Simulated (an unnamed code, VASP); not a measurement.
## Cross-check of BP between VASP and the unnamed code

Wanted: the spread between two codes on one cell, functional and k mesh. The cell is taken from a series of runs on this material, whose earlier steps may have relaxed, scaled, displaced or heated it; both programs get it as it stands.

Calculated with the unnamed code; plane waves, with VASP 6.6.1 beside it; r2SCAN and PBE.

**1. The structure**

Symmetry: F-43m, No. 216, cubic system. Conventional cell: a = 4.538 Å, b = 4.538 Å, c = 4.538 Å, α = 90.00°, β = 90.00°, γ = 90.00°. Nearest to P lie 4 B at 1.97 Å. Nearest to B lie 4 P at 1.97 Å. Farther neighbours are not listed.

**2. The unnamed code: single point, r2SCAN**

The unnamed code runs on its default PAW (the set named soft_2) files.

A single point takes one fixed geometry, so differences don't come from the geometry; what else differs is listed under the comparison.

Contents of input.yaml:

```yaml
crystal:
  lattice:
    - [0.0, 2.269, 2.269]
    - [2.269, 0.0, 2.269]
    - [2.269, 2.269, 0.0]
  atoms:
    - { symbol: P, position: [0.75, 0.75, 0.75] }
    - { symbol: B, position: [0.0, 0.0, 0.0] }
kpoints:
  mp_grid: { grid: [8, 8, 8] }
scf:
  occupations: { method: fixed }
hamiltonian:
  xc: r2scan
  pseudopotentials: { kind: paw }
output:
  optics:
    e_range: [0, 25]
    de: 0.05
    sigma: 0.1
    nscf_kmesh: { grid: [11, 11, 11] }
    bands: auto
```

Launch:

```sh
$ dft run input.yaml --threads 2 --pin off --max-ram 5120MiB --backend cpu --events-out ev --progress --plain --runs-dir out
```

Numbers of over 12 decimals in the logs are rounded to 6 here.

Output:

```text
Engine: dft, aarch64-unknown-linux-gnu
Pseudopotentials: kind: paw
Pseudopotential: P, paw, valence charge 5, recommended cutoff 500 eV (meta_gga), P.paw
Pseudopotential: B, paw, valence charge 3, recommended cutoff 500 eV (meta_gga), B.paw
Functional definition: r2SCAN
  parameter k0 = 0.174
  parameter k1 = 0.065
  parameter a1 = 4.9479
  exchange = r2scan_x(k0 = k0, k1 = k1, a1 = a1)
  correlation = r2scan_c
Crystal: 2 atoms, lattice volume = 23.363 Å³
Basis set: ecut = 500 eV, 609 PW (Γ), exchange–correlation on 96×96×96 points (64 copies of the dense FFT grid, shifted against one another)
Bands: 8, of which v1, the nominal top of the filled ones, is band 4 counted from 1 (3 counted from 0)
Symmetry: 24 space group operations
Space group: F-43m (ITA 216), of the structure as read, at distance tolerance 2.9e-5 Å
k-points: 29 of 512 (time reversal used)
Non-local potential: P, projectors of the file, l = 0: 2, l = 1: 2, l = 2: 2
Non-local potential: B, projectors of the file, l = 0: 2, l = 1: 2, l = 2: 1
PAW form: soft (Blöchl's): semilocal exchange-correlation on the pseudo side does not see the compensation charge
PAW frozen core: P, regenerated for the run's functional (the file was generated under x = pbe(κ = 0.804, μ = 0.219515), c = pbe(β = 0.066725))
PAW frozen core: B, regenerated for the run's functional (the file was generated under x = pbe(κ = 0.804, μ = 0.219515), c = pbe(β = 0.066725))
PAW one-centre angular grid: P, 302 points (default); XC on 160 Gauss nodes
PAW one-centre angular grid: B, 302 points (default); XC on 160 Gauss nodes
Initial density: superposition of atomic densities (neutral atoms: chi_scale 0, normalization atom), corrected by the library's trained network
Initial wavefunctions: pseudopotential atomic-orbital guess
Functional: x = r2scan, c = r2scan; τ floored in thin density (d = 2e-4 eV/Å³)
SCF iter   1: F=—  HF=-916.649326 eV  |F-HF|=—  |Δ(HF+E_count)|=         —  Δρ=4.41e-3  dr2=2.27e-3  dr2_τ=1.31e-1  ethr=1.77e-3  ⟨swp⟩=5.0  Hψ=1709  notcnv=0  defer=55
preconditioner: auto → none  [insulator: Δε(μ)=1.402 eV  Ē_g=13.611 eV  n_scr=0 (ndim 8)  ℏωp=21.7 eV  f_vac=0.000  ε∞_Penn≈3.5]
SCF iter   2: F=—  HF=-916.685208 eV  |F-HF|=—  |Δ(HF+E_count)|=   3.59e-2  Δρ=2.94e-3  dr2=9.37e-4  dr2_τ=3.89e-5  ethr=2.84e-5  ⟨swp⟩=3.0  Hψ=689  notcnv=0  defer=53
SCF iter   3: F=—  HF=-916.685357 eV  |F-HF|=—  |Δ(HF+E_count)|=   1.49e-4  Δρ=9.60e-4  dr2=2.43e-4  dr2_τ=1.67e-5  ethr=1.17e-5  ⟨swp⟩=2.9  Hψ=410  notcnv=0  defer=52
SCF iter   4: F=—  HF=-916.685293 eV  |F-HF|=—  |Δ(HF+E_count)|=   6.39e-5  Δρ=2.89e-4  dr2=1.07e-5  dr2_τ=6.91e-7  ethr=3.04e-6  ⟨swp⟩=2.6  Hψ=362  notcnv=0  defer=52
SCF iter   5: F=—  HF=-916.685295 eV  |F-HF|=—  |Δ(HF+E_count)|=   1.20e-6  Δρ=4.95e-5  dr2=2.58e-7  dr2_τ=2.72e-8  ethr=1.34e-7  ⟨swp⟩=2.3  Hψ=344  notcnv=0  defer=47
SCF iter   6: F=—  HF=-916.685296 eV  |F-HF|=—  |Δ(HF+E_count)|=   1.80e-6  Δρ=7.43e-6  dr2=5.51e-9  dr2_τ=4.75e-10  ethr=3.23e-9  ⟨swp⟩=2.0  Hψ=346  notcnv=0  defer=46
SCF iter   7: F=—  HF=-916.685296 eV  |F-HF|=—  |Δ(HF+E_count)|=   5.67e-9  Δρ=2.89e-6  dr2=9.24e-10  dr2_τ=3.67e-11  ethr=6.89e-11  ⟨swp⟩=2.0  Hψ=348  notcnv=0  defer=46
SCF iter   8: F=—  HF=-916.685296 eV  |F-HF|=—  |Δ(HF+E_count)|=  5.59e-10  Δρ=5.47e-7  dr2=3.51e-11  dr2_τ=1.14e-12  ethr=1.16e-11  ⟨swp⟩=2.0  Hψ=348  notcnv=0  defer=46
SCF iter   9: F=-916.685296 eV  HF=-916.685296 eV  |F-HF|=2.27e-13  |Δ(HF+E_count)|=  1.48e-11  Δρ=6.53e-8  dr2=5.14e-13  dr2_τ=1.73e-14  ethr=1.00e-12  ⟨swp⟩=5.7  Hψ=1172  notcnv=0
SCF 1 converged in 9 iterations: F = -916.685296 eV  dr2 = 5.14e-13
  greatest PAW one-centre occupation: 0.773 electrons in one spin orbital (limit 2), on the P atom at site 0 (counted from 0), in its partial waves of l = 0
NSCF: frozen V_eff on 56 k-points
NSCF: frozen V_eff on 1 k-points
[...]
output.optics: what the bands over the 23 summed would add to eps1, eps2 and the energy-loss function is held between a lower and an upper bound (6 Lanczos steps). eps1, eps2 and their loss function (loss_summed_bands) are given on every row as the summed bands alone make them. Along an axis, on a row where the two bounds hold the loss function to about 1 % of the greater of itself and 0.5 % of |1/eps|, its cell (loss_completed) is given, with the completed eps1 and eps2 that it is formed of (a cell that is left empty reads nan in the table and null in the record). The two bounds hold it so along every axis on all 501 rows up to 25.000 eV. [rest of the remark cut]
SCF converged after 9 iterations
Free energy (F): -916.685296 eV
Harris-Foulkes:  -916.685296 eV  (|F-HF|=2.27e-13)
Internal energy: -916.685296 eV  (E = F + TS)
E sigma→0 (E₀):  -916.685296 eV
Fermi energy:    9.235081 eV
--- Per-component energies (eV) ---
  E_band       = 19.087180
  E_kinetic    = 121.453160
  E_local      = -66.827528  (includes V_loc(G=0)·N_el)
  E_nonlocal   = 44.153356
  E_hartree    = 17.053827
  E_xc         = -91.086880
  E_vxc        = -108.113113  (∫ρ·V_xc dr)
  E_paw        = -655.830428  (= ΣΔE_a)
  E_vpaw       = -10.618913  (= ΣTr[D̂ρ^β])
  E_aug_tail   = -0.000001  (compensation charges beyond the density's cutoff)
  E_vtau       = 4.932565  (kinetic-family band-sum trace: ∫τ·v_τ [+ j·A + Jᵃ·Aᵃ] dr)
  E_ewald      = -285.491518
  E_core_change = -0.109284  (= ΣΔE_core)
  E_smearing   = -0.000000  (= −TS)
  E_closure    = 0.000000  (closes the sum)
  Σ components = -916.685296   (vs F -916.685296, Δ=0.00e0)
--- Band table (eV; the first three rows and the last of 29) ---
  k-point 0: bands = ["-7.0419", "9.2351", "9.2351", "9.2351", "12.8350", "12.8350", "12.8350", "17.2150"]
  k-point 1: bands = ["-6.7465", "7.2758", "8.7794", "8.7794", "13.4454", "13.4653", "13.4653", "18.0384"]
  k-point 2: bands = ["-5.8801", "4.1248", "8.0463", "8.0463", "13.5561", "14.2819", "14.2819", "19.5948"]
  k-point 28: bands = ["-1.5958", "0.6081", "3.2968", "3.4992", "14.9784", "16.3977", "17.0172", "17.1127"]
```

Wall time 11 s (2 threads of Arm Neoverse V1, shared host).

Reading the cycles: dr2 is the Hartree energy of the density residual (eV), the measure of convergence; HF is the Harris–Foulkes estimate of the energy, which meets the free energy F at convergence.

**3. VASP: single point, r2SCAN**

The same cell, functional and mesh now go to VASP, with its own data sets.

Lines of VASP's logs that name or quote its potential files are left out.

Contents of INCAR:

```
SYSTEM = BP
PREC = Accurate
ENCUT = 460
EDIFF = 1E-06
NELM = 120
ISMEAR = 0
SIGMA = 0.01
LREAL = .FALSE.
ALGO = Normal
METAGGA = R2SCAN
LASPH = .TRUE.
NBANDS = 10
LORBIT = 11
LWAVE = .FALSE.
LCHARG = .FALSE.
ISIF = 2
GGA_COMPAT = .FALSE.
EFERMI = MIDGAP
LMIXTAU = .TRUE.
KPAR = 2
```

Contents of POSCAR:

```
BP
1.0
    0.0000000000      2.2690000000      2.2690000000
    2.2690000000      0.0000000000      2.2690000000
    2.2690000000      2.2690000000      0.0000000000
P B
1 1
Direct
    0.7500000000      0.7500000000      0.7500000000
    0.0000000000      0.0000000000      0.0000000000
```

Contents of KPOINTS:

```
Automatic mesh
0
Gamma
8 8 8
0 0 0
```

The projector-augmented-wave data sets are P and B (PBE family, release 64).

Launch:

```sh
$ mpirun -np 2 vasp_std
```

Output:

```text
[banner, memory and clock lines left out]
running    2 mpi-ranks, on    1 nodes
 distrk:  each k-point on    1 cores,    2 groups
 distr:  one band on    1 cores,    1 groups

 POSCAR found type information on POSCAR P B
 POSCAR found :  2 types and       2 ions
|                                                                             |
|               ----> ADVICE to this user running VASP <----                  |
|                                                                             |
|     You enforced a specific xc type in the INCAR file but a different       |
|     [... a line on the potential file left out ...]
|     I HOPE YOU KNOW WHAT YOU ARE DOING!                                     |
|                                                                             |

 LDA part: xc-table for (None), standard interpolation
 POSCAR, INCAR and KPOINTS ok, starting setup
 FFT: planning ... GRIDC
 FFT: planning ... GRID_SOFT
 FFT: planning ... GRID
 WAVECAR not read
 entering main loop
       N       E                     dE             d eps       ncg     rms          rms(c)
DAV:   1     0.469436443297E+00    0.46944E+00   -0.37893E+03   580   0.663E+02
DAV:   2    -0.187524556969E+02   -0.19222E+02   -0.18524E+02   852   0.105E+02
DAV:   3    -0.191706608736E+02   -0.41821E+00   -0.41773E+00   706   0.142E+01
DAV:   4    -0.191721724830E+02   -0.15116E-02   -0.15114E-02   748   0.984E-01
DAV:   5    -0.191721779710E+02   -0.54880E-05   -0.54880E-05   682   0.525E-02    0.793E+00
DAV:   6    -0.172784278609E+02    0.18938E+01   -0.11960E+00   698   0.642E+00    0.493E+00
DAV:   7    -0.171668722984E+02    0.11156E+00   -0.39632E-01   602   0.380E+00    0.119E+00
DAV:   8    -0.171708367819E+02   -0.39645E-02   -0.21478E-01   590   0.365E+00    0.538E-01
DAV:   9    -0.172612862892E+02   -0.90450E-01   -0.11745E-02   666   0.859E-01    0.350E-01
DAV:  10    -0.172692037753E+02   -0.79175E-02   -0.67419E-04   656   0.209E-01    0.318E-01
DAV:  11    -0.173056534647E+02   -0.36450E-01   -0.75449E-03   592   0.825E-01    0.978E-02
DAV:  12    -0.173079900304E+02   -0.23366E-02   -0.37454E-03   680   0.522E-01    0.524E-02
DAV:  13    -0.173080480238E+02   -0.57993E-04   -0.88129E-05   646   0.789E-02    0.356E-02
DAV:  14    -0.173080422432E+02    0.57806E-05   -0.17482E-06   704   0.113E-02    0.421E-02
DAV:  15    -0.173082011637E+02   -0.15892E-03   -0.14000E-04   592   0.946E-02    0.539E-03
DAV:  16    -0.173082101395E+02   -0.89758E-05   -0.32254E-06   712   0.167E-02    0.325E-03
DAV:  17    -0.173082094312E+02    0.70835E-06   -0.20198E-07   322   0.438E-03
   1 F= -.17308209E+02 E0= -.17308209E+02  d E =0.000000E+00
```

From OUTCAR (step 3):

```text
ion  position               nearest neighbor table
   1  0.750  0.750  0.750-   2 1.97   2 1.97   2 1.97   2 1.97
   2  0.000  0.000  0.000-   1 1.97   1 1.97   1 1.97   1 1.97

  LATTYP: Found a face centered cubic cell.
 ALAT       =     4.5380000000

 Subroutine GETGRP returns: Found 24 space group operations
 (whereof 24 operations were pure point group operations)

The static configuration has the point symmetry T_d .

 Found     29 irreducible k-points:

   k-points           NKPTS =     29   k-points in BZ     NKDIM =     29   number of bands    NBANDS=     10

   dimension x,y,z NGX =    24 NGY =   24 NGZ =   24
   dimension x,y,z NGXF=    48 NGYF=   48 NGZF=   48

   ENCUT  =  460.0 eV  33.81 Ry    5.81 a.u.   5.61  5.61  5.61*2*pi/ulx,y,z

   NELECT =       8.0000    total number of electrons

 k-points in reciprocal lattice and weights: Automatic mesh
   0.00000000  0.00000000  0.00000000       0.002
   0.12500000  0.00000000  0.00000000       0.016
   0.25000000  0.00000000  0.00000000       0.016
   0.37500000  0.00000000  0.00000000       0.016
   0.50000000  0.00000000  0.00000000       0.008
   0.12500000  0.12500000  0.00000000       0.012
   0.25000000  0.12500000  0.00000000       0.047
   0.37500000  0.12500000  0.00000000       0.047
   0.50000000  0.12500000  0.00000000       0.047
[...]
-0.37500000  0.50000000  0.12500000       0.023
  -0.25000000  0.50000000  0.25000000       0.012

 average (electrostatic) potential at core
       1 -84.3141       2 -26.0715

 E-fermi :   8.1285

 k-point     1 :       0.0000    0.0000    0.0000
  band No.  band energies     occupation
      1      -8.8696      2.00000
      2       7.3903      2.00000
      3       7.3903      2.00000
      4       7.3903      2.00000
      5      11.0295      0.00000
      6      11.0295      0.00000
      7      11.0296      0.00000
      8      15.4005      0.00000
      9      19.7945      0.00000
    ...

 k-point     2 :       0.1250    0.0000    0.0000
  band No.  band energies     occupation
      1      -8.5742      2.00000
      2       5.4382      2.00000
      3       6.9373      2.00000
      4       6.9373      2.00000
      5      11.6351      0.00000
      6      11.6596      0.00000
      7      11.6596      0.00000
      8      16.2223      0.00000
      9      19.1377      0.00000
    ...

 k-point     3 :       0.2500    0.0000    0.0000
  band No.  band energies     occupation
      1      -7.7077      2.00000
      2       2.2913      2.00000
      3       6.2064      2.00000
      4       6.2064      2.00000
      5      11.7458      0.00000
      6      12.4793      0.00000
      7      12.4793      0.00000
      8      17.7766      0.00000
      9      18.9040      0.00000
    ...

  Total       -0.0884838     -0.0884838     -0.0884838     -0.0000000      0.0000000      0.0000000
  in kB       -6.0679312     -6.0679312     -6.0679312     -0.0000000      0.0000000      0.0000000
  external PRESSURE =      -6.0679312 kB  Pullay stress =       0.0000000 kB

  energy-cutoff  :      460.00
  volume of cell :       23.36
      direct lattice vectors                 reciprocal lattice vectors
     0.000000000  2.269000000  2.269000000    -0.220361393  0.220361393  0.220361393
     2.269000000  0.000000000  2.269000000     0.220361393 -0.220361393  0.220361393
     2.269000000  2.269000000  0.000000000     0.220361393  0.220361393 -0.220361393

 POSITION                                       TOTAL-FORCE (eV/Angst)
 -----------------------------------------------------------------------------------
      3.40350      3.40350      3.40350         0.000000      0.000000      0.000000
      0.00000      0.00000      0.00000        -0.000000     -0.000000     -0.000000
 -----------------------------------------------------------------------------------
    total drift:                               -0.000000     -0.000000     -0.000000

  FREE ENERGIE OF THE ION-ELECTRON SYSTEM (eV)
  ---------------------------------------------------
  free  energy   TOTEN  =       -17.3082094312 eV

  energy  without entropy=      -17.3082094312  energy(sigma->0) =      -17.30820943

 total charge
# of ion       s       p       d       tot
------------------------------------------
    1        0.985   1.588   0.000   2.573
    2        0.679   1.269   0.000   1.948
--------------------------------------------------
tot          1.664   2.857   0.000   4.521

[... 3 further parts left out ...]
```

The run ends at a pressure of -0.61 GPa.

**4. Comparison**

Known differences besides the potentials themselves: VASP keeps PBE cores, the unnamed code makes them for the functional; fixed occupations in the unnamed code, narrow Gaussian smearing in VASP; the cutoff is 500 eV in the unnamed code and 460 eV in VASP. Total energies have different zeros and are not compared.

The two programs side by side:

```
              quantity  unnamed  VASP  difference
gap on the k mesh (eV)   1.447  1.476      -0.030
```

A gap on the mesh is an upper bound, since the band edges may lie between its points.

(Part 1 of 2 ends here.)

[Lines on the potential files, build, host, timing and source positions are cut from VASP's logs without a mark.]

[Logs are printed without paths, hosts, clocks, repeated set-up lines and the standing remarks that a program may print on its own settings, such as how far it seeks lower states.]

[Hosts, paths, dates, database ids (printed as entryN), source tags and the programs' standing remarks are cut or masked in the printed files.]

[VASP runs that did not converge can be left out without a line of their own.]
